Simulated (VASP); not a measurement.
# Sr2Ir (Fm-3m) in VASP: a series of runs

Runs on Sr2Ir. Level: PBEsol. Tasks: single point.

Everything below comes from runs of VASP 6.6.1. Logs are shortened: lines on timing, memory, paths and dates and some standing lists are left out, and cuts for length are marked.

**1. The cell of the first run**

Symmetry: Fm-3m, No. 225, cubic system. The conventional cell has a = 7.224 Å, b = 7.224 Å, c = 7.224 Å, α = 90.00°, β = 90.00°, γ = 90.00°. Within 4.1 Å of Sr (site symmetry -43m) lie 4 Ir at 3.13 Å and 6 Sr at 3.61 Å. Within 4.1 Å of Ir (site symmetry m-3m) lie 8 Sr at 3.13 Å.

**2. Single point, PBEsol**

INCAR reads:

```
SYSTEM = Sr2Ir
PREC     = Accurate       ! precision mode
ENCUT    = 500            ! plane-wave cutoff, eV
EDIFF    = 1E-6           ! SCF threshold, eV
ISMEAR   = 0              ! smearing method
SIGMA    = 0.05           ! smearing width, eV
LREAL    = .FALSE.        ! projectors in reciprocal space
LASPH    = .TRUE.         ! aspherical terms in the spheres
NELM     = 120            ! most SCF steps
ALGO     = Normal         ! electronic algorithm
ISIF     = 2              ! what is computed and relaxed
LWAVE    = .FALSE.        ! write WAVECAR
LCHARG   = .FALSE.        ! write CHGCAR
GGA      = PS             ! functional
NBANDS   = 22             ! bands
GGA_COMPAT= .FALSE.
```

KPOINTS reads:

```
regular mesh
0
G
  2 2 2
  0 0 0
```

POSCAR reads:

```
Sr2Ir
1.0
    0.0000000000      3.6122277800      3.6122277800
    3.6122277800      0.0000000000      3.6122277800
    3.6122277800      3.6122277800      0.0000000000
Sr Ir
2 1
Direct
    0.7500000000      0.7500000000      0.7500000000
    0.2500000000      0.2500000000      0.2500000000
    0.0000000000      0.0000000000      0.0000000000
```

Potentials or basis: VASP PAW PBE potentials, release 64 (Sr_sv, Ir).

The run is started by

```console
$ cat potpaw_PBE.64/Sr_sv/POTCAR potpaw_PBE.64/Ir/POTCAR > POTCAR
$ mpirun -np 1 vasp_std > vasp.out
```

OUTCAR:

```text
SYSTEM = Sr2Ir
   PREC = Accurate
   ENCUT = 500
   EDIFF = 1E-6
   ISMEAR = 0
   LREAL = .FALSE.
   LASPH = .TRUE.
   NELM = 120
   ISIF = 2
   GGA = PS

 ion  position               nearest neighbor table
   1  0.750  0.750  0.750-   3 3.13   3 3.13   3 3.13   3 3.13   2 3.61   2 3.61   2 3.61   2 3.61
                             2 3.61   2 3.61
   2  0.250  0.250  0.250-   3 3.13   3 3.13   3 3.13   3 3.13   1 3.61   1 3.61   1 3.61   1 3.61
                             1 3.61   1 3.61
   3  0.000  0.000  0.000-   1 3.13   1 3.13   1 3.13   2 3.13   2 3.13   2 3.13   1 3.13   2 3.13

  LATTYP: Found a face centered cubic cell.
 ALAT       =     7.2244555600

  Lattice vectors:

 A1 = (   0.0000000000,   3.6122277800,   3.6122277800)
 A2 = (   3.6122277800,   0.0000000000,   3.6122277800)
 A3 = (   3.6122277800,   3.6122277800,   0.0000000000)

Analysis of symmetry for initial positions (statically):
=====================================================================
 Subroutine PRICEL returns:
 Original cell was already a primitive cell.

 Routine SETGRP: Setting up the symmetry group for a
 face centered cubic supercell.

 Subroutine GETGRP returns: Found 48 space group operations
 (whereof 48 operations were pure point group operations)
 out of a pool of 48 trial point group operations.

The static configuration has the point symmetry O_h .

Analysis of symmetry for dynamics (positions and initial velocities):
=====================================================================
 Subroutine PRICEL returns:
 Original cell was already a primitive cell.

 Routine SETGRP: Setting up the symmetry group for a
 face centered cubic supercell.

 Subroutine GETGRP returns: Found 48 space group operations
 (whereof 48 operations were pure point group operations)
 out of a pool of 48 trial point group operations.

The dynamic configuration has the point symmetry O_h .

 Subroutine INISYM returns: Found 48 space group operations
 (whereof 48 operations are pure point group operations),
 and found     1 'primitive' translations

----------------------------------------------------------------------------------------

                                     Primitive cell

  volume of cell :      94.2661

  direct lattice vectors                    reciprocal lattice vectors
     0.000000000  3.612227780  3.612227780    -0.138418735  0.138418735  0.138418735
     3.612227780  0.000000000  3.612227780     0.138418735 -0.138418735  0.138418735
     3.612227780  3.612227780  0.000000000     0.138418735  0.138418735 -0.138418735

  length of vectors
     5.108461517  5.108461517  5.108461517     0.239748282  0.239748282  0.239748282

  position of ions in fractional coordinates (direct lattice)
     0.750000000  0.750000000  0.750000000
     0.250000000  0.250000000  0.250000000
     0.000000000  0.000000000  0.000000000

  ion indices of the primitive-cell ions
   primitive index   ion index
                 1           1
                 2           2
                 3           3

----------------------------------------------------------------------------------------

 KPOINTS: regular mesh

Automatic generation of k-mesh.
 Grid dimensions read from file:
 generate k-points for:    2    2    2

 Generating k-lattice:

  Cartesian coordinates                     Fractional coordinates (reciprocal lattice)
    -0.069209368  0.069209368  0.069209368     0.500000000  0.000000000  0.000000000
     0.069209368 -0.069209368  0.069209368     0.000000000  0.500000000  0.000000000
     0.069209368  0.069209368 -0.069209368     0.000000000  0.000000000  0.500000000

  Length of vectors
     0.119874141  0.119874141  0.119874141

  Shift w.r.t. Gamma in fractional coordinates (k-lattice)
     0.000000000  0.000000000  0.000000000

 Subroutine IBZKPT returns following result:
 ===========================================

 Found      3 irreducible k-points:

 Following reciprocal coordinates:
            Coordinates               Weight
  0.000000  0.000000  0.000000      1.000000
  0.500000  0.000000  0.000000      4.000000
  0.500000  0.500000  0.000000      3.000000
   k-points           NKPTS =      3   k-points in BZ     NKDIM =      3   number of bands    NBANDS=     22
   number of dos      NEDOS =    301   number of ions     NIONS =      3
   total plane-waves  NPLWV =  64000
   dimension x,y,z NGX =    40 NGY =   40 NGZ =   40
   dimension x,y,z NGXF=    80 NGYF=   80 NGZF=   80
   ions per type =               2   1
   NGX,Y,Z   is equivalent  to a cutoff of  13.02, 13.02, 13.02 a.u.
   NGXF,Y,Z  is equivalent  to a cutoff of  26.03, 26.03, 26.03 a.u.
 SYSTEM =  Sr2Ir
   PREC   = accura    normal or accurate (medium, high low for compatibility)
   ISTART =      0    job   : 0-new  1-cont  2-samecut
   ICHARG =      2    charge: 1-file 2-atom 10-const
   ISPIN  =      1    spin polarized calculation?
   LNONCOLLINEAR =      F non collinear calculations
   LSORBIT =      F    spin-orbit coupling
   LASPH  =      T    aspherical Exc in radial PAW
   ENCUT  =  500.0 eV  36.75 Ry    6.06 a.u.   9.31  9.31  9.31*2*pi/ulx,y,z
   NELM   =    120;   NELMIN=  2; NELMDL= -5     # of ELM steps
   EDIFF  = 0.1E-05   stopping-criterion for ELM
   LREAL  =      F    real-space projection
   EDIFFG = 0.1E-04   stopping-criterion for IOM
   NSW    =      0    number of steps for IOM
   IBRION =     -1    ionic relax: 0-MD 1-quasi-New 2-CG
   NFREE  =      0    steps in history (QN), initial steepest desc. (CG)
   ISIF   =      2    stress and relaxation
   ISYM   =      2    0-nonsym 1-usesym 2-fastsym
   POTIM  = 0.5000    time-step for ionic-motion
   TEBEG  =    0.0;   TEEND  =   0.0 temperature during run
   PSTRESS=    0.0 pullay stress
   NELECT =      29.0000    total number of electrons
   NUPDOWN=      -1.0000    fix difference up-down
   EMIN   =  10.00;   EMAX   =-10.00  energy-range for DOS
   EFERMI =   0.00;   METHOD = LEGACY
   ISMEAR =     0;   SIGMA  =   0.05  broadening in eV -4-tet -1-fermi 0-gaus
   EFERMI_NEDOS =   21; number of points for ismear=-14 and -15
   IALGO  =     38    algorithm
   IMIX   =      4    mixing-type and parameters
     AMIX     =   0.40;   BMIX     =  1.00
     AMIX_MAG =   1.60;   BMIX_MAG =  1.00
  volume/ion in A,a.u.               =      31.42       212.05
  Fermi-wavevector in a.u.,A,eV,Ry     =   1.105153  2.088436 16.617652  1.221363
  Thomas-Fermi vector in A             =   2.241636
   LORBIT       =      0    0 simple, 1 ext, 2 COOP (PROOUT), +10 PAW based schemes
   GGA     = PS    functional components
   LHFCALC =     F    Hartree Fock is set to
   AEXX    =    0.0000 exact exchange contribution
   IVDW    =     0    specifies the selected vdW correction
   LEPSILON=     F    determine dielectric tensor
   LRPA    =     F    only Hartree local field effects (RPA)
 non-spin polarized calculation
 Gauss-broadening in eV      SIGMA  =   0.05
  energy-cutoff  :      500.00
  volume of cell :       94.27
 maximum number of plane-waves:      2421
 NGX is ok and might be reduce to    40
   NGX = 19   NGY = 19   NGZ = 19

 number of electron      29.0000000 magnetization

 Free energy of the ion-electron system (eV)
  ---------------------------------------------------
  ext. energy  EPLUGINS =         0.00000000
  ---------------------------------------------------
  free energy    TOTEN  =       -13.47624598 eV

  energy without entropy =      -13.45623636  energy(sigma->0) =      -13.46624117

 E-fermi :   1.9563     XC(G=0):  -9.2579

 val. band max:        1.9162550297   @ k =   0.5000   0.5000   0.0000
 cond. band min:       1.9690335639   @ k =   0.5000   0.0000   0.0000
 fundamental gap:      0.0527785341
 Fermi energy:         1.9562903646

 k-point     1 :       0.0000    0.0000    0.0000
  band No.  band energies     occupation
      1     -32.2117      2.00000
      2     -32.0853      2.00000
      3     -14.4670      2.00000
      4     -14.4670      2.00000
      5     -14.4670      2.00000
      6     -14.0502      2.00000
      7     -14.0502      2.00000
      8     -14.0502      2.00000
      9      -1.7026      2.00000
     10       1.2017      2.00000
     11       1.2017      2.00000
     12       1.8696      1.98581
     13       1.8696      1.98581
     14       1.8696      1.98581
     15       3.4030      0.00000
     16       3.4030      0.00000
     17       3.4030      0.00000
     18       5.9859      0.00000
     19       5.9859      0.00000
     20       6.9319      0.00000
     21       9.7896      0.00000
     22       9.7896      0.00000

 k-point     2 :       0.5000    0.0000    0.0000
  band No.  band energies     occupation
      1     -32.1479      2.00000
      2     -32.1467      2.00000
      3     -14.3141      2.00000
      4     -14.2870      2.00000
      5     -14.2754      2.00000
      6     -14.2754      2.00000
      7     -14.2624      2.00000
      8     -14.2624      2.00000
      9      -0.0150      2.00000
     10       1.4706      2.00000
     11       1.5052      2.00000
     12       1.5052      2.00000
     13       1.7004      2.00000
     14       1.7004      2.00000
     15       1.9690      0.71852
     16       4.6177      0.00000
     17       4.6177      0.00000
     18       6.3120      0.00000
     19       6.6691      0.00000
     20       6.6691      0.00000
     21       6.9227      0.00000
     22       6.9227      0.00000

 k-point     3 :       0.5000    0.5000    0.0000
  band No.  band energies     occupation
      1     -32.1669      2.00000
      2     -32.1264      2.00000
      3     -14.6361      2.00000
      4     -14.5231      2.00000
      5     -14.5231      2.00000
      6     -14.0085      2.00000
      7     -14.0085      2.00000
      8     -13.9503      2.00000
      9       0.3548      2.00000
     10       1.0851      2.00000
     11       1.1732      2.00000
     12       1.6882      2.00000
     13       1.6882      2.00000
     14       1.8738      1.98030
     15       1.9163      1.74252
     16       4.8435      0.00000
     17       4.9777      0.00000
     18       5.5877      0.00000
     19       5.5877      0.00000
     20       6.3334      0.00000
     21       7.0001      0.00000
     22       7.0001      0.00000

------------------------ aborting loop because EDIFF is reached ----------------------------------------

  FORCE on cell =-STRESS in cart. coord.  units (eV):
  Direction    XX          YY          ZZ          XY          YZ          ZX
  --------------------------------------------------------------------------------------
  -------------------------------------------------------------------------------------
  Total       -0.1862107     -0.1862107     -0.1862107     -0.0000000     -0.0000000     -0.0000000
  in kB       -3.1648990     -3.1648990     -3.1648990     -0.0000000     -0.0000000     -0.0000000
  external PRESSURE =      -3.1648990 kB  Pullay stress =       0.0000000 kB

 VOLUME and BASIS-vectors are now :
 -----------------------------------------------------------------------------
  energy-cutoff  :      500.00
  volume of cell :       94.27
      direct lattice vectors                 reciprocal lattice vectors
     0.000000000  3.612227780  3.612227780    -0.138418735  0.138418735  0.138418735
     3.612227780  0.000000000  3.612227780     0.138418735 -0.138418735  0.138418735
     3.612227780  3.612227780  0.000000000     0.138418735  0.138418735 -0.138418735

 POSITION                                       TOTAL-FORCE (eV/Angst)
 -----------------------------------------------------------------------------------
      5.41834      5.41834      5.41834         0.000000      0.000000      0.000000
      1.80611      1.80611      1.80611        -0.000000     -0.000000     -0.000000
      0.00000      0.00000      0.00000        -0.000000      0.000000     -0.000000
 -----------------------------------------------------------------------------------
    total drift:                               -0.000000     -0.000000      0.000000

  FREE ENERGIE OF THE ION-ELECTRON SYSTEM (eV)
  ---------------------------------------------------
  free  energy   TOTEN  =       -13.4762459812 eV

  energy  without entropy=      -13.4562363635  energy(sigma->0) =      -13.46624117
```

It took 15 s on 1 thread of Intel Xeon Platinum 8559C (Emerald Rapids), shared host; peak memory 0.23 GiB.

Results:

```yaml
Free_energy: -13.4762 eV
Pressure: -0.3 GPa
Band_gap_on_the_k_mesh: zero (an odd number of electrons rules out a gap without spin polarisation)
```

Levels at points of the mesh, in eV from the Fermi level:
```
           k point  band 11  band 12  band 13  band 14  band 15  band 16  band 17  band 18
(0.00, 0.00, 0.00)    -0.75    -0.09    -0.09    -0.09     1.45     1.45     1.45     4.03
(0.50, 0.00, 0.00)    -0.45    -0.45    -0.26    -0.26     0.01     2.66     2.66     4.36
(0.50, 0.50, 0.00)    -0.78    -0.27    -0.27    -0.08    -0.04     2.89     3.02     3.63
```

Caveat: the k points lie up to 0.75 Å⁻¹ apart, too coarse for converged energies and pressures of a metal; the PAW data sets were made with another functional, which shifts forces and pressure a little; spin-orbit coupling is left out, which moves the levels of the heavy elements.

**3. Single point, PBEsol**

INCAR reads:

```
SYSTEM = Sr2Ir
PREC = Accurate ; ENCUT = 500
EDIFF = 1E-6 ; ISMEAR = 0
SIGMA = 0.05 ; LREAL = .False.
LASPH = .True. ; NELM = 120
ALGO = Normal ; ISIF = 2
LWAVE = .False. ; LCHARG = .False.
GGA = PS ; NBANDS = 22
GGA_COMPAT = .False.
```

KPOINTS reads:

```
regular mesh
0
Gamma
  3 3 3
  0 0 0
```

POSCAR is that of step 2.

Potentials or basis: VASP PAW PBE potentials, release 64 (Sr_sv, Ir).

The run is started by

```console
$ cat potpaw_PBE.64/Sr_sv/POTCAR potpaw_PBE.64/Ir/POTCAR > POTCAR
$ mpirun -np 1 vasp_std > vasp.out
```

It took 15 s on 1 thread of Intel Xeon Platinum 8559C (Emerald Rapids), shared host; peak memory 0.22 GiB.

The run converged. Its results:

* Free energy: -13.6341 eV
* Pressure: -2.0 GPa
* Band gap on the k mesh: zero (an odd number of electrons rules out a gap without spin polarisation)

Levels at points of the mesh, in eV from the Fermi level:
| k point | band 10 | band 11 | band 12 | band 13 | band 14 | band 15 | band 16 | band 17 | band 18 | band 19 |
| --- | --- | --- | --- | --- | --- | --- | --- | --- | --- | --- |
| (0.00, 0.00, 0.00) | -1.38 | -1.38 | -0.77 | -0.77 | -0.77 | 0.91 | 0.91 | 0.91 | 3.46 | 3.46 |

Caveat: the k points lie up to 0.50 Å⁻¹ apart, too coarse for converged energies and pressures of a metal; the PAW data sets were made with another functional, which shifts forces and pressure a little; spin-orbit coupling is left out, which moves the levels of the heavy elements.

[end of part 1 of 2]
